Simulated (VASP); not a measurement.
# LaNi2As2 (I4/mmm) in VASP: single point with r2SCAN

Aim: the single point of LaNi2As2 with r2SCAN.

All numbers are computed with VASP 6.6.1; they aren't measurements. Logs are shortened: lines on timing, memory, paths and dates and some standing lists are left out, and cuts for length are marked.

## (1) Starting point

Symmetry: I4/mmm, No. 139, tetragonal system. Conventional cell: a = 4.111 Å, b = 4.111 Å, c = 10.036 Å, α = 90.00°, β = 90.00°, γ = 90.00°. La (site symmetry 4/mmm) has 10 As at 3.22 to 3.63 Å and 8 Ni at 3.24 Å as nearest neighbours. Ni (site symmetry -4m2) has 4 As at 2.34 Å as nearest neighbours. Around As (site symmetry 4mm) lie 4 Ni at 2.34 Å.

The cell is a database's computed one.

## (2) Single point, r2SCAN

POSCAR reads:

```
LaNi2As2
1.0
   -2.0553376152      2.0553376152      5.0182108307
    2.0553376152     -2.0553376152      5.0182108307
    2.0553376152      2.0553376152     -5.0182108307
La Ni As
1 2 2
Direct
    0.0000000000      0.0000000000      0.0000000000
    0.2500000000      0.7500000000      0.5000000000
    0.7500000000      0.2500000000      0.5000000000
    0.6381608600      0.6381608600      0.0000000000
    0.3618391400      0.3618391400      0.0000000000
```

INCAR.step1 reads:

```
ALGO     = Normal         # electronic algorithm
EDIFF    = 1E-4           # SCF threshold, eV
ENCUT    = 520            # plane-wave cutoff, eV
GGA      = PE             # functional
ISMEAR   = 0              # smearing method
LASPH    = T              # aspherical terms in the spheres
LCHARG   = F              # write CHGCAR
LREAL    = F              # projectors in reciprocal space
LWAVE    = T              # write WAVECAR
NBANDS   = 28             # bands
NELM     = 100            # most SCF steps
PREC     = Accurate       # precision mode
SIGMA    = 0.1            # smearing width, eV
```

INCAR.step2 reads:

```
ALGO     = Normal         # electronic algorithm
EDIFF    = 1E-6           # SCF threshold, eV
ENCUT    = 520            # plane-wave cutoff, eV
ISIF     = 2              # what is computed and relaxed
ISMEAR   = 0              # smearing method
ISTART   = 1            
LASPH    = T              # aspherical terms in the spheres
LCHARG   = F              # write CHGCAR
LMIXTAU  = T            
LREAL    = F              # projectors in reciprocal space
LWAVE    = F              # write WAVECAR
METAGGA  = R2SCAN         # meta-GGA
NBANDS   = 28             # bands
NELM     = 100            # most SCF steps
PREC     = Accurate       # precision mode
SIGMA    = 0.1            # smearing width, eV
```

KPOINTS reads:

```
k-points
0
Gamma
  6 6 6
```

Potentials or basis: VASP PAW PBE potentials, release 64 (La, Ni, As).

Launch:

```console
$ cat potpaw_PBE.64/La/POTCAR potpaw_PBE.64/Ni/POTCAR potpaw_PBE.64/As/POTCAR > POTCAR
$ cp INCAR.step1 INCAR
$ mpirun -np 1 vasp_std > vasp.out
$ cp INCAR.step2 INCAR
$ mpirun -np 1 vasp_std > vasp.out
```

OUTCAR:

```text
EDIFF = 1E-6
   ENCUT = 520
   ISIF = 2
   ISMEAR = 0
   ISTART = 1
   LASPH = T
   LREAL = F
   METAGGA = R2SCAN
   NELM = 100
   PREC = Accurate

 ion  position               nearest neighbor table
   1  0.000  0.000  0.000-   4 3.22   4 3.22   4 3.22   5 3.22   4 3.22   5 3.22   5 3.22   5 3.22
                             2 3.24   3 3.24   3 3.24   2 3.24   3 3.24   2 3.24   2 3.24   3 3.24
   2  0.250  0.750  0.500-   5 2.34   4 2.34   5 2.34   4 2.34   3 2.91   3 2.91   3 2.91   3 2.91
                             1 3.24   1 3.24   1 3.24   1 3.24
   3  0.750  0.250  0.500-   5 2.34   4 2.34   5 2.34   4 2.34   2 2.91   2 2.91   2 2.91   2 2.91
                             1 3.24   1 3.24   1 3.24   1 3.24
   4  0.638  0.638  0.000-   2 2.34   3 2.34   2 2.34   3 2.34   5 2.77   1 3.22   1 3.22   1 3.22
                             1 3.22
   5  0.362  0.362  0.000-   2 2.34   3 2.34   2 2.34   3 2.34   4 2.77   1 3.22   1 3.22   1 3.22
                             1 3.22

  LATTYP: Found a body centered tetragonal cell.
 ALAT       =     4.1106752304
 C/A-ratio  =     2.4415506210

  Lattice vectors:

 A1 = (  -2.0553376152,   2.0553376152,   5.0182108307)
 A2 = (   2.0553376152,  -2.0553376152,   5.0182108307)
 A3 = (   2.0553376152,   2.0553376152,  -5.0182108307)

Analysis of symmetry for initial positions (statically):
=====================================================================
 Subroutine PRICEL returns:
 Original cell was already a primitive cell.

 Routine SETGRP: Setting up the symmetry group for a
 body centered tetragonal supercell.

 Subroutine GETGRP returns: Found 16 space group operations
 (whereof 16 operations were pure point group operations)
 out of a pool of 16 trial point group operations.

The static configuration has the point symmetry D_4h.

Analysis of symmetry for dynamics (positions and initial velocities):
=====================================================================
 Subroutine PRICEL returns:
 Original cell was already a primitive cell.

 Routine SETGRP: Setting up the symmetry group for a
 body centered tetragonal supercell.

 Subroutine GETGRP returns: Found 16 space group operations
 (whereof 16 operations were pure point group operations)
 out of a pool of 16 trial point group operations.

The dynamic configuration has the point symmetry D_4h.

 Subroutine INISYM returns: Found 16 space group operations
 (whereof 16 operations are pure point group operations),
 and found     1 'primitive' translations

----------------------------------------------------------------------------------------

                                     Primitive cell

  volume of cell :      84.7960

  direct lattice vectors                    reciprocal lattice vectors
    -2.055337615  2.055337615  5.018210831     0.000000000  0.243269036  0.099637105
     2.055337615 -2.055337615  5.018210831     0.243269036  0.000000000  0.099637105
     2.055337615  2.055337615 -5.018210831     0.243269036  0.243269036  0.000000000

  length of vectors
     5.799246965  5.799246965  5.799246965     0.262882819  0.262882819  0.344034370

  position of ions in fractional coordinates (direct lattice)
     0.000000000  0.000000000  0.000000000
     0.250000000  0.750000000  0.500000000
     0.750000000  0.250000000  0.500000000
     0.638160860  0.638160860  0.000000000
     0.361839140  0.361839140  0.000000000

  ion indices of the primitive-cell ions
   primitive index   ion index
                 1           1
                 2           2
                 3           3
                 4           4
                 5           5

----------------------------------------------------------------------------------------

 KPOINTS: k-points

Automatic generation of k-mesh.
 Grid dimensions read from file:
 generate k-points for:    6    6    6

 Generating k-lattice:

  Cartesian coordinates                     Fractional coordinates (reciprocal lattice)
     0.000000000  0.040544839  0.016606184     0.166666667  0.000000000  0.000000000
     0.040544839  0.000000000  0.016606184     0.000000000  0.166666667  0.000000000
     0.040544839  0.040544839  0.000000000     0.000000000  0.000000000  0.166666667

  Length of vectors
     0.043813803  0.043813803  0.057339062

  Shift w.r.t. Gamma in fractional coordinates (k-lattice)
     0.000000000  0.000000000  0.000000000

 Subroutine IBZKPT returns following result:
 ===========================================

 Found     30 irreducible k-points:

 Following reciprocal coordinates:
            Coordinates               Weight
  0.000000  0.000000  0.000000      1.000000
  0.166667  0.000000 -0.000000      8.000000
  0.333333 -0.000000  0.000000      8.000000
  0.500000 -0.000000  0.000000      4.000000
  0.166667  0.166667 -0.000000      8.000000
  0.333333  0.166667  0.000000     16.000000
[... 16 lines left out ...]
 -0.333333 -0.333333  0.166667      8.000000
 -0.166667 -0.333333  0.166667      8.000000
 [... further k-points ...]
   k-points           NKPTS =     30   k-points in BZ     NKDIM =     30   number of bands    NBANDS=     28
   number of dos      NEDOS =    301   number of ions     NIONS =      5
   total plane-waves  NPLWV = 110592
   dimension x,y,z NGX =    48 NGY =   48 NGZ =   48
   dimension x,y,z NGXF=    96 NGYF=   96 NGZF=   96
   ions per type =               1   2   2
   NGX,Y,Z   is equivalent  to a cutoff of  13.76, 13.76, 13.76 a.u.
   NGXF,Y,Z  is equivalent  to a cutoff of  27.52, 27.52, 27.52 a.u.
 SYSTEM =  unknown system
   PREC   = accura    normal or accurate (medium, high low for compatibility)
   ISTART =      1    job   : 0-new  1-cont  2-samecut
   ICHARG =      0    charge: 1-file 2-atom 10-const
   ISPIN  =      1    spin polarized calculation?
   LNONCOLLINEAR =      F non collinear calculations
   LSORBIT =      F    spin-orbit coupling
   LASPH  =      T    aspherical Exc in radial PAW
   ENCUT  =  520.0 eV  38.22 Ry    6.18 a.u.  10.78 10.78 10.78*2*pi/ulx,y,z
   NELM   =    100;   NELMIN=  2; NELMDL=  0     # of ELM steps
   EDIFF  = 0.1E-05   stopping-criterion for ELM
   LREAL  =      F    real-space projection
   EDIFFG = 0.1E-04   stopping-criterion for IOM
   NSW    =      0    number of steps for IOM
   IBRION =     -1    ionic relax: 0-MD 1-quasi-New 2-CG
   NFREE  =      0    steps in history (QN), initial steepest desc. (CG)
   ISIF   =      2    stress and relaxation
   ISYM   =      2    0-nonsym 1-usesym 2-fastsym
   POTIM  = 0.5000    time-step for ionic-motion
   TEBEG  =    0.0;   TEEND  =   0.0 temperature during run
   PSTRESS=    0.0 pullay stress
   NELECT =      41.0000    total number of electrons
   NUPDOWN=      -1.0000    fix difference up-down
   EMIN   =  10.00;   EMAX   =-10.00  energy-range for DOS
   EFERMI =   0.00;   METHOD = LEGACY
   ISMEAR =     0;   SIGMA  =   0.10  broadening in eV -4-tet -1-fermi 0-gaus
   EFERMI_NEDOS =   21; number of points for ismear=-14 and -15
   IALGO  =     38    algorithm
   IMIX   =      4    mixing-type and parameters
     AMIX     =   0.40;   BMIX     =  1.00
     AMIX_MAG =   1.60;   BMIX_MAG =  1.00
  volume/ion in A,a.u.               =      16.96       114.45
  Fermi-wavevector in a.u.,A,eV,Ry     =   1.284925  2.428156 22.463650  1.651032
  Thomas-Fermi vector in A             =   2.417090
   LORBIT       =      0    0 simple, 1 ext, 2 COOP (PROOUT), +10 PAW based schemes
   METAGGA = R2SCAN    functional components
   LHFCALC =     F    Hartree Fock is set to
   AEXX    =    0.0000 exact exchange contribution
   IVDW    =     0    specifies the selected vdW correction
   LEPSILON=     F    determine dielectric tensor
   LRPA    =     F    only Hartree local field effects (RPA)
 non-spin polarized calculation
 Gauss-broadening in eV      SIGMA  =   0.10
  energy-cutoff  :      520.00
  volume of cell :       84.80
 maximum number of plane-waves:      2303
 NGX is ok and might be reduce to    48
   NGX = 21   NGY = 21   NGZ = 21

 number of electron      40.9999994 magnetization

 Free energy of the ion-electron system (eV)
  ---------------------------------------------------
  ext. energy  EPLUGINS =         0.00000000
  ---------------------------------------------------
  free energy    TOTEN  =       -87.60757281 eV

  energy without entropy =      -87.59658400  energy(sigma->0) =      -87.60207840

 E-fermi :   9.1743     XC(G=0): -12.1617

 val. band max:        9.1232469712   @ k =  -0.3333  -0.3333   0.3333
 cond. band min:       9.1981418457   @ k =  -0.3333   0.5000   0.1667
 fundamental gap:      0.0748948746
 Fermi energy:         9.1743489082

 k-point     1 :       0.0000    0.0000    0.0000
  band No.  band energies     occupation
      1     -24.6001      2.00000
      2      -8.0673      2.00000
      3      -7.8449      2.00000
      4      -7.8449      2.00000
      5      -4.7737      2.00000
      6      -1.7695      2.00000
[... 20 lines left out ...]
     27      11.9195      0.00000
     28      12.3133      0.00000

 k-point     2 :       0.1667    0.0000   -0.0000
  band No.  band energies     occupation
      1     -24.5927      2.00000
      2      -8.0711      2.00000
      3      -8.0221      2.00000
      4      -7.8289      2.00000
      5      -4.4267      2.00000
      6      -1.9512      2.00000
[... 20 lines left out ...]
     27      11.9142      0.00000
     28      11.9480      0.00000

 k-point     3 :       0.3333   -0.0000    0.0000
  band No.  band energies     occupation
      1     -24.5778      2.00000
      2      -8.3573      2.00000
      3      -8.0295      2.00000
      4      -7.7965      2.00000
      5      -3.6912      2.00000
      6      -2.3608      2.00000
[... 616 lines left out ...]
      3      -8.0288      2.00000
      4      -7.9432      2.00000
      5      -3.6906      2.00000
      6      -2.6501      2.00000
[... 20 lines left out ...]
     27      11.8416      0.00000
     28      11.9359      0.00000

 k-point    24 :      -0.1667   -0.3333    0.1667
  band No.  band energies     occupation
      1     -24.5918      2.00000
      2      -8.1579      2.00000
      3      -8.0159      2.00000
      4      -7.8302      2.00000
      5      -4.0934      2.00000
      6      -2.3903      2.00000
[... 20 lines left out ...]
     27      11.8843      0.00000
     28      11.9172      0.00000

 [... further k-points ...]

------------------------ aborting loop because EDIFF is reached ----------------------------------------

  FORCE on cell =-STRESS in cart. coord.  units (eV):
  Direction    XX          YY          ZZ          XY          YZ          ZX
  --------------------------------------------------------------------------------------
  -------------------------------------------------------------------------------------
  Total        1.3296885      1.3296885      1.1138788      0.0000000      0.0000000      0.0000000
  in kB       25.1237961     25.1237961     21.0461807      0.0000000      0.0000000      0.0000000
  external PRESSURE =      23.7645910 kB  Pullay stress =       0.0000000 kB

 VOLUME and BASIS-vectors are now :
 -----------------------------------------------------------------------------
  energy-cutoff  :      520.00
  volume of cell :       84.80
      direct lattice vectors                 reciprocal lattice vectors
    -2.055337615  2.055337615  5.018210831     0.000000000  0.243269036  0.099637105
     2.055337615 -2.055337615  5.018210831     0.243269036  0.000000000  0.099637105
     2.055337615  2.055337615 -5.018210831     0.243269036  0.243269036  0.000000000

 POSITION                                       TOTAL-FORCE (eV/Angst)
 -----------------------------------------------------------------------------------
      0.00000      0.00000      0.00000        -0.000000     -0.000000     -0.000000
      2.05534      0.00000      2.50911        -0.000000     -0.000000     -0.000000
      0.00000      2.05534      2.50911        -0.000000     -0.000000     -0.000000
      0.00000      0.00000      6.40485        -0.000000     -0.000000     -0.196566
      0.00000      0.00000      3.63157         0.000000      0.000000      0.196566
 -----------------------------------------------------------------------------------
    total drift:                               -0.000000     -0.000000      0.000000

  FREE ENERGIE OF THE ION-ELECTRON SYSTEM (eV)
  ---------------------------------------------------
  free  energy   TOTEN  =       -87.6075728052 eV

  energy  without entropy=      -87.5965840012  energy(sigma->0) =      -87.60207840
```

Run time: 11 min. Hardware: 1 thread of AMD EPYC 7R13 (Zen 3), shared host; peak memory 0.39 GiB.

Results:

| Quantity | Value |
| --- | --- |
| Free energy | -87.6076 eV |
| Pressure | 2.4 GPa |
| Largest force | 0.197 eV/Å |
| Band gap on the k mesh | none (metal or under the smearing width) |

Forces in eV/Å, atoms in the order of the input:
```
La   0.000  0.000  0.000
Ni   0.000  0.000  0.000
Ni   0.000  0.000  0.000
As   0.000  0.000 -0.197
As   0.000  0.000  0.197
```

Levels at points of the mesh, in eV from the Fermi level:
```csv
k point,band 16,band 17,band 18,band 19,band 20,band 21,band 22,band 23,band 24,band 25
"(0.00, 0.00, 0.00)",-1.63,-1.63,-1.50,-1.00,-0.82,0.58,0.58,1.76,2.60,2.67
"(0.50, 0.00, 0.00)",-2.09,-1.92,-1.63,-0.64,0.18,0.43,0.60,1.91,2.24,2.41
"(0.50, 0.50, 0.00)",-1.81,-1.72,-1.71,-1.24,-0.84,-0.83,0.07,2.33,2.48,2.63
"(0.50, 0.50, 0.50)",-1.29,-1.29,-1.00,-0.22,0.11,0.40,1.79,1.79,2.01,2.24
```

Caveat: the k mesh is coarse (spacing up to 0.36 Å⁻¹), so the values aren't converged; the PAW data sets were made with another functional, which shifts forces and pressure a little.
